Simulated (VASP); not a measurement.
# LuBrO (P4/nmm) in VASP: single point with r2SCAN

Aim: the single point of LuBrO with r2SCAN.

All numbers are computed with VASP 6.6.1; they aren't measurements. Logs are shortened: lines on timing, memory, paths and dates and some standing lists are left out, and cuts for length are marked.

### Step 1. The cell of the first run

It takes space group P4/nmm (No. 129, tetragonal). Conventional cell: a = 3.755 Å, b = 3.755 Å, c = 8.648 Å, α = 90.00°, β = 90.00°, γ = 90.00°. Within 2.9 Å of Lu (site symmetry 4mm) lie 4 O at 2.18 Å. Br (site symmetry 4mm) has 5 Lu at 3.13 to 3.86 Å and 4 O at 3.34 Å and 8 Br at 3.75 to 4.10 Å within 4.2 Å. O (site symmetry -4m2) has 4 Lu at 2.18 Å and 4 O at 2.66 Å within 2.9 Å.

### Step 2. Single point, r2SCAN

Input file POSCAR:

```
LuBrO
1.0
    3.7549205899      0.0000000000      0.0000000000
    0.0000000000      3.7549205899      0.0000000000
    0.0000000000      0.0000000000      8.6475521774
Lu Br O
2 2 2
Direct
    0.0000000000      0.5000000000      0.3721313379
    0.5000000000      0.0000000000      0.6278686621
    0.5000000000      0.0000000000      0.1809760493
    0.0000000000      0.5000000000      0.8190239507
    0.0000000000      0.0000000000      0.5000000000
    0.5000000000      0.5000000000      0.5000000000
```

Input file INCAR.step1:

```
SYSTEM = LuBrO
PREC = Accurate
ENCUT = 520
ISMEAR = 0
SIGMA = 0.02
LREAL = .False.
LASPH = .True.
NELM = 80
NBANDS = 47
GGA = PE
ALGO = Normal
EDIFF = 1E-4
LWAVE = .True.
LCHARG = .False.
```

Input file INCAR.step2:

```
SYSTEM = LuBrO
PREC = Accurate
ENCUT = 520
EDIFF = 1E-7
ISMEAR = 0
SIGMA = 0.02
LREAL = .False.
LASPH = .True.
NELM = 80
ALGO = Normal
ISIF = 2
LWAVE = .False.
LCHARG = .True.
METAGGA = R2SCAN
LMIXTAU = .True.
LELF = .True.
LVHAR = .True.
NBANDS = 47
ISTART = 1
```

Input file KPOINTS:

```
Automatic mesh
0
Gamma
  6 6 4
  0 0 0
```

Potentials or basis: VASP PAW PBE potentials, release 64 (Lu, Br, O).

On the command line:

```sh
> cat potpaw_PBE.64/Lu/POTCAR potpaw_PBE.64/Br/POTCAR potpaw_PBE.64/O/POTCAR > POTCAR
> cp INCAR.step1 INCAR
> mpirun -np 1 vasp_std > vasp.out
> cp INCAR.step2 INCAR
> mpirun -np 1 vasp_std > vasp.out
```

OUTCAR:

```text
SYSTEM = LuBrO
   PREC = Accurate
   ENCUT = 520
   EDIFF = 1E-7
   ISMEAR = 0
   LREAL = .False.
   LASPH = .True.
   NELM = 80
   ISIF = 2
   METAGGA = R2SCAN
   ISTART = 1

 ion  position               nearest neighbor table
   1  0.000  0.500  0.372-   5 2.18   6 2.18   5 2.18   6 2.18   3 3.13   3 3.13   3 3.13   3 3.13
                             2 3.46   2 3.46   2 3.46   2 3.46
   2  0.500  0.000  0.628-   5 2.18   6 2.18   6 2.18   5 2.18   4 3.13   4 3.13   4 3.13   4 3.13
                             1 3.46   1 3.46   1 3.46   1 3.46
   3  0.500  0.000  0.181-   1 3.13   1 3.13   1 3.13   1 3.13
   4  0.000  0.500  0.819-   2 3.13   2 3.13   2 3.13   2 3.13
   5  0.000  0.000  0.500-   1 2.18   2 2.18   1 2.18   2 2.18
   6  0.500  0.500  0.500-   1 2.18   2 2.18   2 2.18   1 2.18

  LATTYP: Found a simple tetragonal cell.
 ALAT       =     3.7549205899
 C/A-ratio  =     2.3029920262

  Lattice vectors:

 A1 = (   3.7549205899,   0.0000000000,   0.0000000000)
 A2 = (   0.0000000000,   3.7549205899,   0.0000000000)
 A3 = (   0.0000000000,   0.0000000000,   8.6475521774)

Analysis of symmetry for initial positions (statically):
=====================================================================
 Subroutine PRICEL returns:
 Original cell was already a primitive cell.

 Routine SETGRP: Setting up the symmetry group for a
 simple tetragonal supercell.

 Subroutine GETGRP returns: Found 16 space group operations
 (whereof  8 operations were pure point group operations)
 out of a pool of 16 trial point group operations.

The static configuration has the point symmetry D_2d.
 The point group associated with its full space group is D_4h.

Analysis of symmetry for dynamics (positions and initial velocities):
=====================================================================
 Subroutine PRICEL returns:
 Original cell was already a primitive cell.

 Routine SETGRP: Setting up the symmetry group for a
 simple tetragonal supercell.

 Subroutine GETGRP returns: Found 16 space group operations
 (whereof  8 operations were pure point group operations)
 out of a pool of 16 trial point group operations.

The dynamic configuration has the point symmetry D_2d.
 The point group associated with its full space group is D_4h.

 Subroutine INISYM returns: Found 16 space group operations
 (whereof  8 operations are pure point group operations),
 and found     1 'primitive' translations

----------------------------------------------------------------------------------------

                                     Primitive cell

  volume of cell :     121.9255

  direct lattice vectors                    reciprocal lattice vectors
     3.754920590  0.000000000  0.000000000     0.266317217  0.000000000  0.000000000
     0.000000000  3.754920590  0.000000000     0.000000000  0.266317217  0.000000000
     0.000000000  0.000000000  8.647552177     0.000000000  0.000000000  0.115639661

  length of vectors
     3.754920590  3.754920590  8.647552177     0.266317217  0.266317217  0.115639661

  position of ions in fractional coordinates (direct lattice)
     0.000000000  0.500000000  0.372131338
     0.500000000  0.000000000  0.627868662
     0.500000000  0.000000000  0.180976049
     0.000000000  0.500000000  0.819023951
     0.000000000  0.000000000  0.500000000
     0.500000000  0.500000000  0.500000000

  ion indices of the primitive-cell ions
   primitive index   ion index
                 1           1
                 2           2
                 3           3
                 4           4
                 5           5
                 6           6

----------------------------------------------------------------------------------------

 KPOINTS: Automatic mesh

Automatic generation of k-mesh.
 Grid dimensions read from file:
 generate k-points for:    6    6    4

 Generating k-lattice:

  Cartesian coordinates                     Fractional coordinates (reciprocal lattice)
     0.044386203  0.000000000  0.000000000     0.166666667  0.000000000  0.000000000
     0.000000000  0.044386203  0.000000000     0.000000000  0.166666667  0.000000000
     0.000000000  0.000000000  0.028909915     0.000000000  0.000000000  0.250000000

  Length of vectors
     0.044386203  0.044386203  0.028909915

  Shift w.r.t. Gamma in fractional coordinates (k-lattice)
     0.000000000  0.000000000  0.000000000

 Subroutine IBZKPT returns following result:
 ===========================================

 Found     30 irreducible k-points:

 Following reciprocal coordinates:
            Coordinates               Weight
  0.000000  0.000000  0.000000      1.000000
  0.166667  0.000000  0.000000      4.000000
  0.333333  0.000000  0.000000      4.000000
  0.500000  0.000000  0.000000      2.000000
  0.166667  0.166667  0.000000      4.000000
  0.333333  0.166667  0.000000      8.000000
[... 16 lines left out ...]
  0.333333  0.000000  0.500000      4.000000
  0.500000  0.000000  0.500000      2.000000
 [... further k-points ...]
   k-points           NKPTS =     30   k-points in BZ     NKDIM =     30   number of bands    NBANDS=     47
   number of dos      NEDOS =    301   number of ions     NIONS =      6
   total plane-waves  NPLWV =  50176
   dimension x,y,z NGX =    28 NGY =   28 NGZ =   64
   dimension x,y,z NGXF=    56 NGYF=   56 NGZF=  128
   ions per type =               2   2   2
   NGX,Y,Z   is equivalent  to a cutoff of  12.40, 12.40, 12.30 a.u.
   NGXF,Y,Z  is equivalent  to a cutoff of  24.79, 24.79, 24.61 a.u.
 SYSTEM =  LuBrO
   PREC   = accura    normal or accurate (medium, high low for compatibility)
   ISTART =      1    job   : 0-new  1-cont  2-samecut
   ICHARG =      0    charge: 1-file 2-atom 10-const
   ISPIN  =      1    spin polarized calculation?
   LNONCOLLINEAR =      F non collinear calculations
   LSORBIT =      F    spin-orbit coupling
   LASPH  =      T    aspherical Exc in radial PAW
   ENCUT  =  520.0 eV  38.22 Ry    6.18 a.u.   6.98  6.98 16.08*2*pi/ulx,y,z
   NELM   =     80;   NELMIN=  2; NELMDL=  0     # of ELM steps
   EDIFF  = 0.1E-06   stopping-criterion for ELM
   LREAL  =      F    real-space projection
   EDIFFG = 0.1E-05   stopping-criterion for IOM
   NSW    =      0    number of steps for IOM
   IBRION =     -1    ionic relax: 0-MD 1-quasi-New 2-CG
   NFREE  =      0    steps in history (QN), initial steepest desc. (CG)
   ISIF   =      2    stress and relaxation
   ISYM   =      2    0-nonsym 1-usesym 2-fastsym
   POTIM  = 0.5000    time-step for ionic-motion
   TEBEG  =    0.0;   TEEND  =   0.0 temperature during run
   PSTRESS=    0.0 pullay stress
   NELECT =      76.0000    total number of electrons
   NUPDOWN=      -1.0000    fix difference up-down
   EMIN   =  10.00;   EMAX   =-10.00  energy-range for DOS
   EFERMI =   0.00;   METHOD = LEGACY
   ISMEAR =     0;   SIGMA  =   0.02  broadening in eV -4-tet -1-fermi 0-gaus
   EFERMI_NEDOS =   21; number of points for ismear=-14 and -15
   IALGO  =     38    algorithm
   IMIX   =      4    mixing-type and parameters
     AMIX     =   0.40;   BMIX     =  1.00
     AMIX_MAG =   1.60;   BMIX_MAG =  1.00
  volume/ion in A,a.u.               =      20.32       137.13
  Fermi-wavevector in a.u.,A,eV,Ry     =   1.398453  2.642692 26.608507  1.955670
  Thomas-Fermi vector in A             =   2.521609
   LORBIT       =      0    0 simple, 1 ext, 2 COOP (PROOUT), +10 PAW based schemes
   METAGGA = R2SCAN    functional components
   LHFCALC =     F    Hartree Fock is set to
   AEXX    =    0.0000 exact exchange contribution
   IVDW    =     0    specifies the selected vdW correction
   LEPSILON=     F    determine dielectric tensor
   LRPA    =     F    only Hartree local field effects (RPA)
 non-spin polarized calculation
 Gauss-broadening in eV      SIGMA  =   0.02
  energy-cutoff  :      520.00
  volume of cell :      121.93
 maximum number of plane-waves:      3316
 NGX is ok and might be reduce to    28
   NGX = 13   NGY = 13   NGZ = 33

 number of electron      75.9999992 magnetization

 Free energy of the ion-electron system (eV)
  ---------------------------------------------------
  ext. energy  EPLUGINS =         0.00000000
  ---------------------------------------------------
  free energy    TOTEN  =      -133.44999990 eV

  energy without entropy =     -133.44999990  energy(sigma->0) =     -133.44999990

 E-fermi :   0.5303     XC(G=0): -10.5090

 val. band max:        0.3536407425   @ k =   0.0000   0.0000   0.0000
 cond. band min:       5.2864164575   @ k =   0.0000   0.0000   0.0000
 fundamental gap:      4.9327757150
 Fermi energy:         0.5303295165

 k-point     1 :       0.0000    0.0000    0.0000
  band No.  band energies     occupation
      1     -54.9251      2.00000
      2     -54.8981      2.00000
      3     -25.4906      2.00000
      4     -25.0082      2.00000
      5     -25.0082      2.00000
      6     -25.0021      2.00000
[... 39 lines left out ...]
     46       9.3792      0.00000
     47       9.7995      0.00000

 k-point     2 :       0.1667    0.0000    0.0000
  band No.  band energies     occupation
      1     -54.9222      2.00000
      2     -54.8988      2.00000
      3     -25.4876      2.00000
      4     -25.1286      2.00000
      5     -24.9940      2.00000
      6     -24.9681      2.00000
[... 39 lines left out ...]
     46       8.8388      0.00000
     47       9.5381      0.00000

 k-point     3 :       0.3333    0.0000    0.0000
  band No.  band energies     occupation
      1     -54.9150      2.00000
      2     -54.9015      2.00000
      3     -25.4832      2.00000
      4     -25.3122      2.00000
      5     -24.9675      2.00000
      6     -24.9585      2.00000
[... 1039 lines left out ...]
     46       8.6522      0.00000
     47       9.0015      0.00000

 k-point    24 :       0.5000    0.0000    0.5000
  band No.  band energies     occupation
      1     -54.9071      2.00000
      2     -54.9071      2.00000
      3     -25.4438      2.00000
      4     -25.4438      2.00000
      5     -24.9761      2.00000
      6     -24.9761      2.00000
[... 39 lines left out ...]
     46       8.2450      0.00000
     47       8.8425      0.00000

 [... further k-points ...]

------------------------ aborting loop because EDIFF is reached ----------------------------------------

  FORCE on cell =-STRESS in cart. coord.  units (eV):
  Direction    XX          YY          ZZ          XY          YZ          ZX
  --------------------------------------------------------------------------------------
  -------------------------------------------------------------------------------------
  Total        0.7189838      0.7189838      0.5875684      0.0000000      0.0000000      0.0000000
  in kB        9.4478935      9.4478935      7.7210131      0.0000000      0.0000000      0.0000000
  external PRESSURE =       8.8722667 kB  Pullay stress =       0.0000000 kB

 VOLUME and BASIS-vectors are now :
 -----------------------------------------------------------------------------
  energy-cutoff  :      520.00
  volume of cell :      121.93
      direct lattice vectors                 reciprocal lattice vectors
     3.754920590  0.000000000  0.000000000     0.266317217  0.000000000  0.000000000
     0.000000000  3.754920590  0.000000000     0.000000000  0.266317217  0.000000000
     0.000000000  0.000000000  8.647552177     0.000000000  0.000000000  0.115639661

 POSITION                                       TOTAL-FORCE (eV/Angst)
 -----------------------------------------------------------------------------------
      0.00000      1.87746      3.21803         0.000000     -0.000000     -0.229541
      1.87746      0.00000      5.42953        -0.000000     -0.000000      0.229541
      1.87746      0.00000      1.56500         0.000000     -0.000000     -0.014796
      0.00000      1.87746      7.08255         0.000000     -0.000000      0.014796
      0.00000      0.00000      4.32378         0.000000     -0.000000      0.000000
      1.87746      1.87746      4.32378         0.000000      0.000000      0.000000
 -----------------------------------------------------------------------------------
    total drift:                                0.000000     -0.000000      0.000000

  FREE ENERGIE OF THE ION-ELECTRON SYSTEM (eV)
  ---------------------------------------------------
  free  energy   TOTEN  =      -133.4499999006 eV

  energy  without entropy=     -133.4499999006  energy(sigma->0) =     -133.44999990
```

It took 9.9 min on 1 thread of Intel Xeon Platinum 8375C at 2.90GHz (Ice Lake), shared host; peak memory 0.33 GiB.

Results:

| Item | Value |
| --- | --- |
| Free energy | -133.4500 eV |
| Pressure | 0.9 GPa |
| Largest force | 0.230 eV/Å |
| Band gap on the k mesh | 4.93 eV |

Forces on the atoms (eV/Å):
```
Lu   0.000  0.000 -0.230
Lu   0.000  0.000  0.230
Br   0.000  0.000 -0.015
Br   0.000  0.000  0.015
O    0.000  0.000  0.000
O    0.000  0.000  0.000
```

Stress tensor (GPa, compression positive):
```
0.94 0.00 0.00
0.00 0.94 0.00
0.00 0.00 0.77
```

Caveat: the PAW data sets were made with another functional, which shifts forces and pressure a little; spin-orbit coupling is left out, which moves the levels of the heavy elements. A k mesh can miss the band edges.
